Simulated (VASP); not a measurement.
# ErSi2 (P6/mmm) in VASP: further runs

ErSi2 is run at these levels: r2SCAN; tasks: single point.

Program: VASP 6.6.1. These are calculated values, not measurements. Logs are shortened: lines on timing, memory, paths and dates and some standing lists are left out, and cuts for length are marked.

## Step 1: The cell of the first run

Symmetry: P6/mmm, No. 191, hexagonal system. The conventional cell has a = 4.015 Å, b = 4.015 Å, c = 3.809 Å, α = 90.00°, β = 90.00°, γ = 120.00°. Within 4.1 Å of Er (site symmetry 6/mmm) lie 12 Si at 3.00 Å and 8 Er at 3.81 to 4.02 Å. Si (site symmetry -6m2) has 3 Si at 2.32 Å and 6 Er at 3.00 Å within 3.1 Å.

## Step 2: Single point, r2SCAN, collinear spin, ferromagnetic start (17.73 Å³/atom)

Contents of POSCAR:

```
ErSi2
1.0
    4.0150629088      0.0000000000      0.0000000000
   -2.0075314544      3.4771464768      0.0000000000
    0.0000000000      0.0000000000      3.8093376078
Er Si
1 2
Direct
    0.0000000000      0.0000000000      0.0000000000
    0.3333333333      0.6666666667      0.5000000000
    0.6666666667      0.3333333333      0.5000000000
```

Contents of INCAR.step1:

```
SYSTEM = ErSi2
ALGO = Normal ; EDIFF = 1E-5
ENCUT = 800 ; GGA = PE
GGA_COMPAT = .False. ; ISMEAR = -1
ISPIN = 2 ; LASPH = .True.
LCHARG = .False. ; LMAXMIX = 6
LREAL = .False. ; LWAVE = .True.
MAGMOM = 3 0 0 ; NBANDS = 26
NELM = 200 ; PREC = Accurate
SIGMA = 0.05
```

Contents of INCAR.step2:

```
SYSTEM = ErSi2
ALGO = Normal ; EDIFF = 1E-6
ENCUT = 800 ; GGA_COMPAT = .False.
ISIF = 2 ; ISMEAR = -1
ISPIN = 2 ; ISTART = 1
LASPH = .True. ; LCHARG = .True.
LELF = .True. ; LMAXMIX = 6
LMIXTAU = .True. ; LORBIT = 11
LREAL = .False. ; LVHAR = .True.
LWAVE = .False. ; MAGMOM = 3 0 0
METAGGA = R2SCAN ; NBANDS = 26
NELM = 200 ; PREC = Accurate
SIGMA = 0.05
```

Contents of KPOINTS:

```
k-points
0
Gamma
  8 8 7
  0 0 0
```

Potentials or basis: VASP PAW PBE potentials, release 64 (Er, Si).

Launch:

```bash
cat potpaw_PBE.64/Er/POTCAR potpaw_PBE.64/Si/POTCAR > POTCAR
cp INCAR.step1 INCAR
mpirun -np 1 vasp_std > vasp.out
cp INCAR.step2 INCAR
mpirun -np 1 vasp_std > vasp.out
```

OUTCAR:

```text
SYSTEM = ErSi2
   EDIFF = 1E-6
   ENCUT = 800
   ISIF = 2
   ISMEAR = -1
   ISPIN = 2
   ISTART = 1
   LASPH = .True.
   LORBIT = 11
   LREAL = .False.
   METAGGA = R2SCAN
   NELM = 200
   PREC = Accurate

 ion  position               nearest neighbor table
   1  0.000  0.000  0.000-   2 3.00   3 3.00   2 3.00   3 3.00   2 3.00   2 3.00   3 3.00   3 3.00
                             3 3.00   3 3.00   2 3.00   2 3.00
   2  0.333  0.667  0.500-   3 2.32   3 2.32   3 2.32   1 3.00   1 3.00   1 3.00   1 3.00   1 3.00
                             1 3.00
   3  0.667  0.333  0.500-   2 2.32   2 2.32   2 2.32   1 3.00   1 3.00   1 3.00   1 3.00   1 3.00
                             1 3.00

  LATTYP: Found a hexagonal cell.
 ALAT       =     4.0150629088
 C/A-ratio  =     0.9487616245

  Lattice vectors:

 A1 = (   4.0150629088,   0.0000000000,   0.0000000000)
 A2 = (  -2.0075314544,   3.4771464768,   0.0000000000)
 A3 = (   0.0000000000,   0.0000000000,   3.8093376078)

Analysis of symmetry for initial positions (statically):
=====================================================================
 Subroutine PRICEL returns:
 Original cell was already a primitive cell.

 Routine SETGRP: Setting up the symmetry group for a
 hexagonal supercell.

 Subroutine GETGRP returns: Found 24 space group operations
 (whereof 24 operations were pure point group operations)
 out of a pool of 24 trial point group operations.

The static configuration has the point symmetry D_6h.

Analysis of symmetry for dynamics (positions and initial velocities):
=====================================================================
 Subroutine PRICEL returns:
 Original cell was already a primitive cell.

 Routine SETGRP: Setting up the symmetry group for a
 hexagonal supercell.

 Subroutine GETGRP returns: Found 24 space group operations
 (whereof 24 operations were pure point group operations)
 out of a pool of 24 trial point group operations.

The dynamic configuration has the point symmetry D_6h.

Analysis of structural, dynamic, and magnetic symmetry:
=====================================================================
 Subroutine PRICEL returns:
 Original cell was already a primitive cell.

 Routine SETGRP: Setting up the symmetry group for a
 hexagonal supercell.

 Subroutine GETGRP returns: Found 24 space group operations
 (whereof 24 operations were pure point group operations)
 out of a pool of 24 trial point group operations.

The overall configuration has the point symmetry D_6h.

 Subroutine INISYM returns: Found 24 space group operations
 (whereof 24 operations are pure point group operations),
 and found     1 'primitive' translations

----------------------------------------------------------------------------------------

                                     Primitive cell

  volume of cell :      53.1820

  direct lattice vectors                    reciprocal lattice vectors
     4.015062909  0.000000000  0.000000000     0.249062100  0.143796071  0.000000000
    -2.007531454  3.477146477  0.000000000     0.000000000  0.287592141  0.000000000
     0.000000000  0.000000000  3.809337608     0.000000000  0.000000000  0.262512831

  length of vectors
     4.015062909  4.015062909  3.809337608     0.287592141  0.287592141  0.262512831

  position of ions in fractional coordinates (direct lattice)
     0.000000000  0.000000000  0.000000000
     0.333333333  0.666666667  0.500000000
     0.666666667  0.333333333  0.500000000

  ion indices of the primitive-cell ions
   primitive index   ion index
                 1           1
                 2           2
                 3           3

----------------------------------------------------------------------------------------

 KPOINTS: k-points

Automatic generation of k-mesh.
 Grid dimensions read from file:
 generate k-points for:    8    8    7

 Generating k-lattice:

  Cartesian coordinates                     Fractional coordinates (reciprocal lattice)
     0.031132763  0.017974509  0.000000000     0.125000000  0.000000000  0.000000000
     0.000000000  0.035949018  0.000000000     0.000000000  0.125000000  0.000000000
     0.000000000  0.000000000  0.037501833     0.000000000  0.000000000  0.142857143

  Length of vectors
     0.035949018  0.035949018  0.037501833

  Shift w.r.t. Gamma in fractional coordinates (k-lattice)
     0.000000000  0.000000000  0.000000000

 Subroutine IBZKPT returns following result:
 ===========================================

 Found     40 irreducible k-points:

 Following reciprocal coordinates:
            Coordinates               Weight
  0.000000  0.000000  0.000000      1.000000
  0.125000  0.000000  0.000000      6.000000
  0.250000  0.000000  0.000000      6.000000
  0.375000  0.000000  0.000000      6.000000
  0.500000  0.000000  0.000000      3.000000
  0.125000  0.125000  0.000000      6.000000
[... 16 lines left out ...]
  0.250000  0.000000  0.285714     12.000000
  0.375000  0.000000  0.285714     12.000000
 [... further k-points ...]
   k-points           NKPTS =     40   k-points in BZ     NKDIM =     40   number of bands    NBANDS=     26
   number of dos      NEDOS =    301   number of ions     NIONS =      3
   total plane-waves  NPLWV =  57600
   dimension x,y,z NGX =    40 NGY =   40 NGZ =   36
   dimension x,y,z NGXF=    80 NGYF=   80 NGZF=   72
   ions per type =               1   2
   NGX,Y,Z   is equivalent  to a cutoff of  16.56, 16.56, 15.71 a.u.
   NGXF,Y,Z  is equivalent  to a cutoff of  33.12, 33.12, 31.42 a.u.
 SYSTEM =  ErSi2
   PREC   = accura    normal or accurate (medium, high low for compatibility)
   ISTART =      1    job   : 0-new  1-cont  2-samecut
   ICHARG =      0    charge: 1-file 2-atom 10-const
   ISPIN  =      2    spin polarized calculation?
   LNONCOLLINEAR =      F non collinear calculations
   LSORBIT =      F    spin-orbit coupling
   LASPH  =      T    aspherical Exc in radial PAW
   ENCUT  =  800.0 eV  58.80 Ry    7.67 a.u.   9.26  9.26  8.79*2*pi/ulx,y,z
   NELM   =    200;   NELMIN=  2; NELMDL=  0     # of ELM steps
   EDIFF  = 0.1E-05   stopping-criterion for ELM
   LREAL  =      F    real-space projection
   EDIFFG = 0.1E-04   stopping-criterion for IOM
   NSW    =      0    number of steps for IOM
   IBRION =     -1    ionic relax: 0-MD 1-quasi-New 2-CG
   NFREE  =      0    steps in history (QN), initial steepest desc. (CG)
   ISIF   =      2    stress and relaxation
   ISYM   =      2    0-nonsym 1-usesym 2-fastsym
   POTIM  = 0.5000    time-step for ionic-motion
   TEBEG  =    0.0;   TEEND  =   0.0 temperature during run
   PSTRESS=    0.0 pullay stress
   NELECT =      30.0000    total number of electrons
   NUPDOWN=      -1.0000    fix difference up-down
   EMIN   =  10.00;   EMAX   =-10.00  energy-range for DOS
   EFERMI =   0.00;   METHOD = LEGACY
   ISMEAR =    -1;   SIGMA  =   0.05  broadening in eV -4-tet -1-fermi 0-gaus
   EFERMI_NEDOS =   21; number of points for ismear=-14 and -15
   IALGO  =     38    algorithm
   IMIX   =      4    mixing-type and parameters
     AMIX     =   0.40;   BMIX     =  1.00
     AMIX_MAG =   1.60;   BMIX_MAG =  1.00
  volume/ion in A,a.u.               =      17.73       119.63
  Fermi-wavevector in a.u.,A,eV,Ry     =   1.352676  2.556186 24.895004  1.829731
  Thomas-Fermi vector in A             =   2.479995
   LORBIT       =     11    0 simple, 1 ext, 2 COOP (PROOUT), +10 PAW based schemes
   METAGGA = R2SCAN    functional components
   LHFCALC =     F    Hartree Fock is set to
   AEXX    =    0.0000 exact exchange contribution
   IVDW    =     0    specifies the selected vdW correction
   LEPSILON=     F    determine dielectric tensor
   LRPA    =     F    only Hartree local field effects (RPA)
 spin polarized calculation
  energy-cutoff  :      800.00
  volume of cell :       53.18
 maximum number of plane-waves:      2760
 NGX is ok and might be reduce to    40
   NGX = 19   NGY = 19   NGZ = 17

 number of electron      30.0000004 magnetization       2.7224731

 Free energy of the ion-electron system (eV)
  ---------------------------------------------------
  ext. energy  EPLUGINS =         0.00000000
  ---------------------------------------------------
  free energy    TOTEN  =       -55.45154058 eV

  energy without entropy =      -55.42115940  energy(sigma->0) =      -55.43634999

 E-fermi :   7.2928     XC(G=0): -11.9008

 val. band max:        7.2848846536   @ k =   0.1250   0.0000   0.0000
 cond. band min:       7.2933638342   @ k =   0.3750   0.0000   0.0000
 fundamental gap:      0.0084791806
 Fermi energy:         7.2928280438

 spin component 1

 k-point     1 :       0.0000    0.0000    0.0000
  band No.  band energies     occupation
      1     -44.8415      1.00000
      2     -18.1462      1.00000
      3     -18.0213      1.00000
      4     -18.0213      1.00000
      5      -6.0384      1.00000
      6       2.2367      1.00000
[... 18 lines left out ...]
     25      13.4535      0.00000
     26      15.5127      0.00000

 k-point     2 :       0.1250    0.0000    0.0000
  band No.  band energies     occupation
      1     -44.8408      1.00000
      2     -18.1425      1.00000
      3     -18.0479      1.00000
      4     -18.0270      1.00000
      5      -5.8184      1.00000
      6       1.9962      1.00000
[... 18 lines left out ...]
     25      13.0078      0.00000
[... 608 lines left out ...]
     25      16.0669      0.00000
     26      17.4894      0.00000

 k-point    24 :       0.3750    0.0000    0.2857
  band No.  band energies     occupation
      1     -44.8335      1.00000
      2     -18.2466      1.00000
      3     -18.1462      1.00000
      4     -18.0393      1.00000
      5      -3.9152      1.00000
      6      -0.8324      1.00000
[... 18 lines left out ...]
     25      15.7047      0.00000
     26      16.5103      0.00000

 [... further k-points ...]

 spin component 2

 k-point     1 :       0.0000    0.0000    0.0000
  band No.  band energies     occupation
      1     -43.2843      1.00000
      2     -17.0689      1.00000
      3     -16.9815      1.00000
      4     -16.9815      1.00000
      5      -6.0382      1.00000
      6       3.3831      1.00000
[... 18 lines left out ...]
     25      13.4037      0.00000
     26      15.5898      0.00000

 k-point     2 :       0.1250    0.0000    0.0000
  band No.  band energies     occupation
      1     -43.2833      1.00000
      2     -17.0645      1.00000
      3     -17.0132      1.00000
      4     -16.9882      1.00000
      5      -5.8143      1.00000
      6       2.2107      1.00000
[... 18 lines left out ...]
     25      13.2618      0.00000
[... 608 lines left out ...]
     25      16.2550      0.00000
     26      17.8131      0.00000

 k-point    24 :       0.3750    0.0000    0.2857
  band No.  band energies     occupation
      1     -43.2747      1.00000
      2     -17.1847      1.00000
      3     -17.1274      1.00000
      4     -17.0019      1.00000
      5      -3.9035      1.00000
      6      -0.8229      1.00000
[... 18 lines left out ...]
     25      15.8811      0.00000
     26      16.7114      0.00000

 [... further k-points ...]

------------------------ aborting loop because EDIFF is reached ----------------------------------------

  FORCE on cell =-STRESS in cart. coord.  units (eV):
  Direction    XX          YY          ZZ          XY          YZ          ZX
  --------------------------------------------------------------------------------------
  -------------------------------------------------------------------------------------
  Total        1.3650059      1.3650059      1.2379613     -0.0000000      0.0000000      0.0000000
  in kB       41.1225766     41.1225766     37.2951915     -0.0000000      0.0000000      0.0000000
  external PRESSURE =      39.8467816 kB  Pullay stress =       0.0000000 kB

 VOLUME and BASIS-vectors are now :
 -----------------------------------------------------------------------------
  energy-cutoff  :      800.00
  volume of cell :       53.18
      direct lattice vectors                 reciprocal lattice vectors
     4.015062909  0.000000000  0.000000000     0.249062100  0.143796071  0.000000000
    -2.007531454  3.477146477  0.000000000     0.000000000  0.287592141  0.000000000
     0.000000000  0.000000000  3.809337608     0.000000000  0.000000000  0.262512831

 POSITION                                       TOTAL-FORCE (eV/Angst)
 -----------------------------------------------------------------------------------
      0.00000      0.00000      0.00000        -0.000000      0.000000      0.000000
     -0.00000      2.31810      1.90467        -0.000000     -0.000000      0.000000
      2.00753      1.15905      1.90467         0.000000      0.000000      0.000000
 -----------------------------------------------------------------------------------
    total drift:                                0.000000     -0.000000     -0.000000

  FREE ENERGIE OF THE ION-ELECTRON SYSTEM (eV)
  ---------------------------------------------------
  free  energy   TOTEN  =       -55.4515405763 eV

  energy  without entropy=      -55.4211594033  energy(sigma->0) =      -55.43634999

 total charge

# of ion       s       p       d       f       tot
--------------------------------------------------
    1        2.062   5.768   0.572  11.125  19.527
    2        0.745   0.967   0.000   0.000   1.712
    3        0.745   0.967   0.000   0.000   1.712
--------------------------------------------------
tot          3.552   7.702   0.572  11.125  22.951

 magnetization (x)

# of ion       s       p       d       f       tot
--------------------------------------------------
    1        0.000  -0.034   0.021   2.729   2.715
    2       -0.003  -0.008   0.000   0.000  -0.011
    3       -0.003  -0.008   0.000   0.000  -0.011
--------------------------------------------------
tot         -0.007  -0.050   0.021   2.729   2.693
```

Run time: 14 min. Hardware: 1 thread of Intel Xeon 6975P-C (Granite Rapids), shared host; peak memory 0.43 GiB.

What came out:

| Item | Value |
| --- | --- |
| Free energy | -55.4515 eV |
| Pressure | 4.0 GPa |
| Net moment | 2.72 μB per cell |
| Site moments | Er +2.71; Si -0.01 μB |
| Valence electrons inside the program's atomic spheres | Er 19.53; Si 1.71 |

Levels at points of the mesh, in eV from the Fermi level:
Spin up:
```csv
k point,band 13,band 14,band 15,band 16,band 17,band 18,band 19,band 20
"(0.00, 0.00, 0.00)",-3.84,-3.70,-2.07,-1.43,-0.93,1.09,1.09,3.40
"(0.50, 0.00, 0.00)",-3.81,-3.61,-2.99,-2.48,1.29,2.11,3.43,3.53
```
Spin down:
```tsv
k point	band 10	band 11	band 12	band 13	band 14	band 15	band 16	band 17	band 18	band 19
(0.00, 0.00, 0.00)	-2.13	-2.13	-1.92	-1.45	-1.30	-0.27	-0.27	1.13	1.57	1.57
(0.50, 0.00, 0.00)	-2.73	-2.43	-2.20	-2.09	0.04	0.24	0.74	1.39	2.30	3.61
```

Caveat: the magnetic or orbital state may not be the lowest; the cell stands under pressure; the PAW data sets were made with another functional, which shifts forces and pressure a little; spin-orbit coupling is left out, which moves the levels of the heavy elements; semilocal functionals describe open f shells poorly, which spoils levels, moments and volumes. The state reached can hang on the start; a lower one may exist.

## Step 3: Single point, r2SCAN, collinear spin, ferromagnetic start (18.84 Å³/atom)

This run uses another cell than the first one, of 18.84 Å³/atom.

Contents of POSCAR:

```
ErSi2
1.0
    4.0970255015      0.0000000000      0.0000000000
   -2.0485127508      3.5481281643      0.0000000000
    0.0000000000      0.0000000000      3.8871005705
Er Si
1 2
Direct
    0.0000000000      0.0000000000      0.0000000000
    0.3333333333      0.6666666667      0.5000000000
    0.6666666667      0.3333333333      0.5000000000
```

Contents of INCAR.step1:

```
SYSTEM = ErSi2
ALGO = Normal
EDIFF = 1E-5
ENCUT = 800
GGA = PE
GGA_COMPAT = .False.
ISMEAR = -1
ISPIN = 2
LASPH = .True.
LCHARG = .False.
LMAXMIX = 6
LREAL = .False.
LWAVE = .True.
MAGMOM = 3 0 0
NBANDS = 26
NELM = 200
PREC = Accurate
SIGMA = 0.05
```

Contents of INCAR.step2:

```
SYSTEM = ErSi2
ALGO = Normal
EDIFF = 1E-6
ENCUT = 800
GGA_COMPAT = .False.
ISIF = 2
ISMEAR = -1
ISPIN = 2
ISTART = 1
LASPH = .True.
LCHARG = .False.
LMAXMIX = 6
LMIXTAU = .True.
LORBIT = 11
LREAL = .False.
LWAVE = .False.
MAGMOM = 3 0 0
METAGGA = R2SCAN
NBANDS = 26
NELM = 200
PREC = Accurate
SIGMA = 0.05
```

KPOINTS is that of step 2.

Potentials or basis: VASP PAW PBE potentials, release 64 (Er, Si).

Launch:

```bash
cat potpaw_PBE.64/Er/POTCAR potpaw_PBE.64/Si/POTCAR > POTCAR
cp INCAR.step1 INCAR
mpirun -np 1 vasp_std > vasp.out
cp INCAR.step2 INCAR
mpirun -np 1 vasp_std > vasp.out
```

Wall time 17 min (1 thread of Intel Xeon 6975P-C (Granite Rapids), shared host); peak memory 0.44 GiB.

It converged, with:

```yaml
Free_energy: -55.4750 eV
Pressure: -1.4 GPa
Net_moment: 2.73 μB per cell
Site_moments: Er +2.70; Si -0.01 μB
Valence_electrons_inside_the_program's_atomic_spheres: Er 19.48; Si 1.68
```

Stress tensor (GPa, compression positive):
```
-1.83  0.00  0.00
 0.00 -1.83  0.00
 0.00  0.00 -0.45
```

Levels at points of the mesh, in eV from the Fermi level:
Spin up:
| k point | band 12 | band 13 | band 14 | band 15 | band 16 | band 17 | band 18 | band 19 | band 20 | band 21 |
| --- | --- | --- | --- | --- | --- | --- | --- | --- | --- | --- |
| (0.00, 0.00, 0.00) | -3.73 | -3.73 | -3.72 | -2.05 | -1.22 | -1.19 | 1.07 | 1.07 | 3.35 | 3.35 |
| (0.50, 0.00, 0.00) | -3.85 | -3.81 | -3.63 | -2.82 | -2.31 | 1.22 | 2.16 | 3.20 | 3.43 | 3.60 |
Spin down:
| k point | band 10 | band 11 | band 12 | band 13 | band 14 | band 15 | band 16 | band 17 | band 18 | band 19 |
| --- | --- | --- | --- | --- | --- | --- | --- | --- | --- | --- |
| (0.00, 0.00, 0.00) | -2.14 | -2.14 | -1.92 | -1.62 | -1.05 | -0.23 | -0.23 | 1.01 | 1.50 | 1.50 |
| (0.50, 0.00, 0.00) | -2.73 | -2.25 | -2.20 | -2.10 | 0.05 | 0.21 | 0.72 | 1.31 | 2.35 | 3.40 |

Caveat: the magnetic or orbital state may not be the lowest; the PAW data sets were made with another functional, which shifts forces and pressure a little; spin-orbit coupling is left out, which moves the levels of the heavy elements; semilocal functionals describe open f shells poorly, which spoils levels, moments and volumes. The state reached can hang on the start; a lower one may exist.
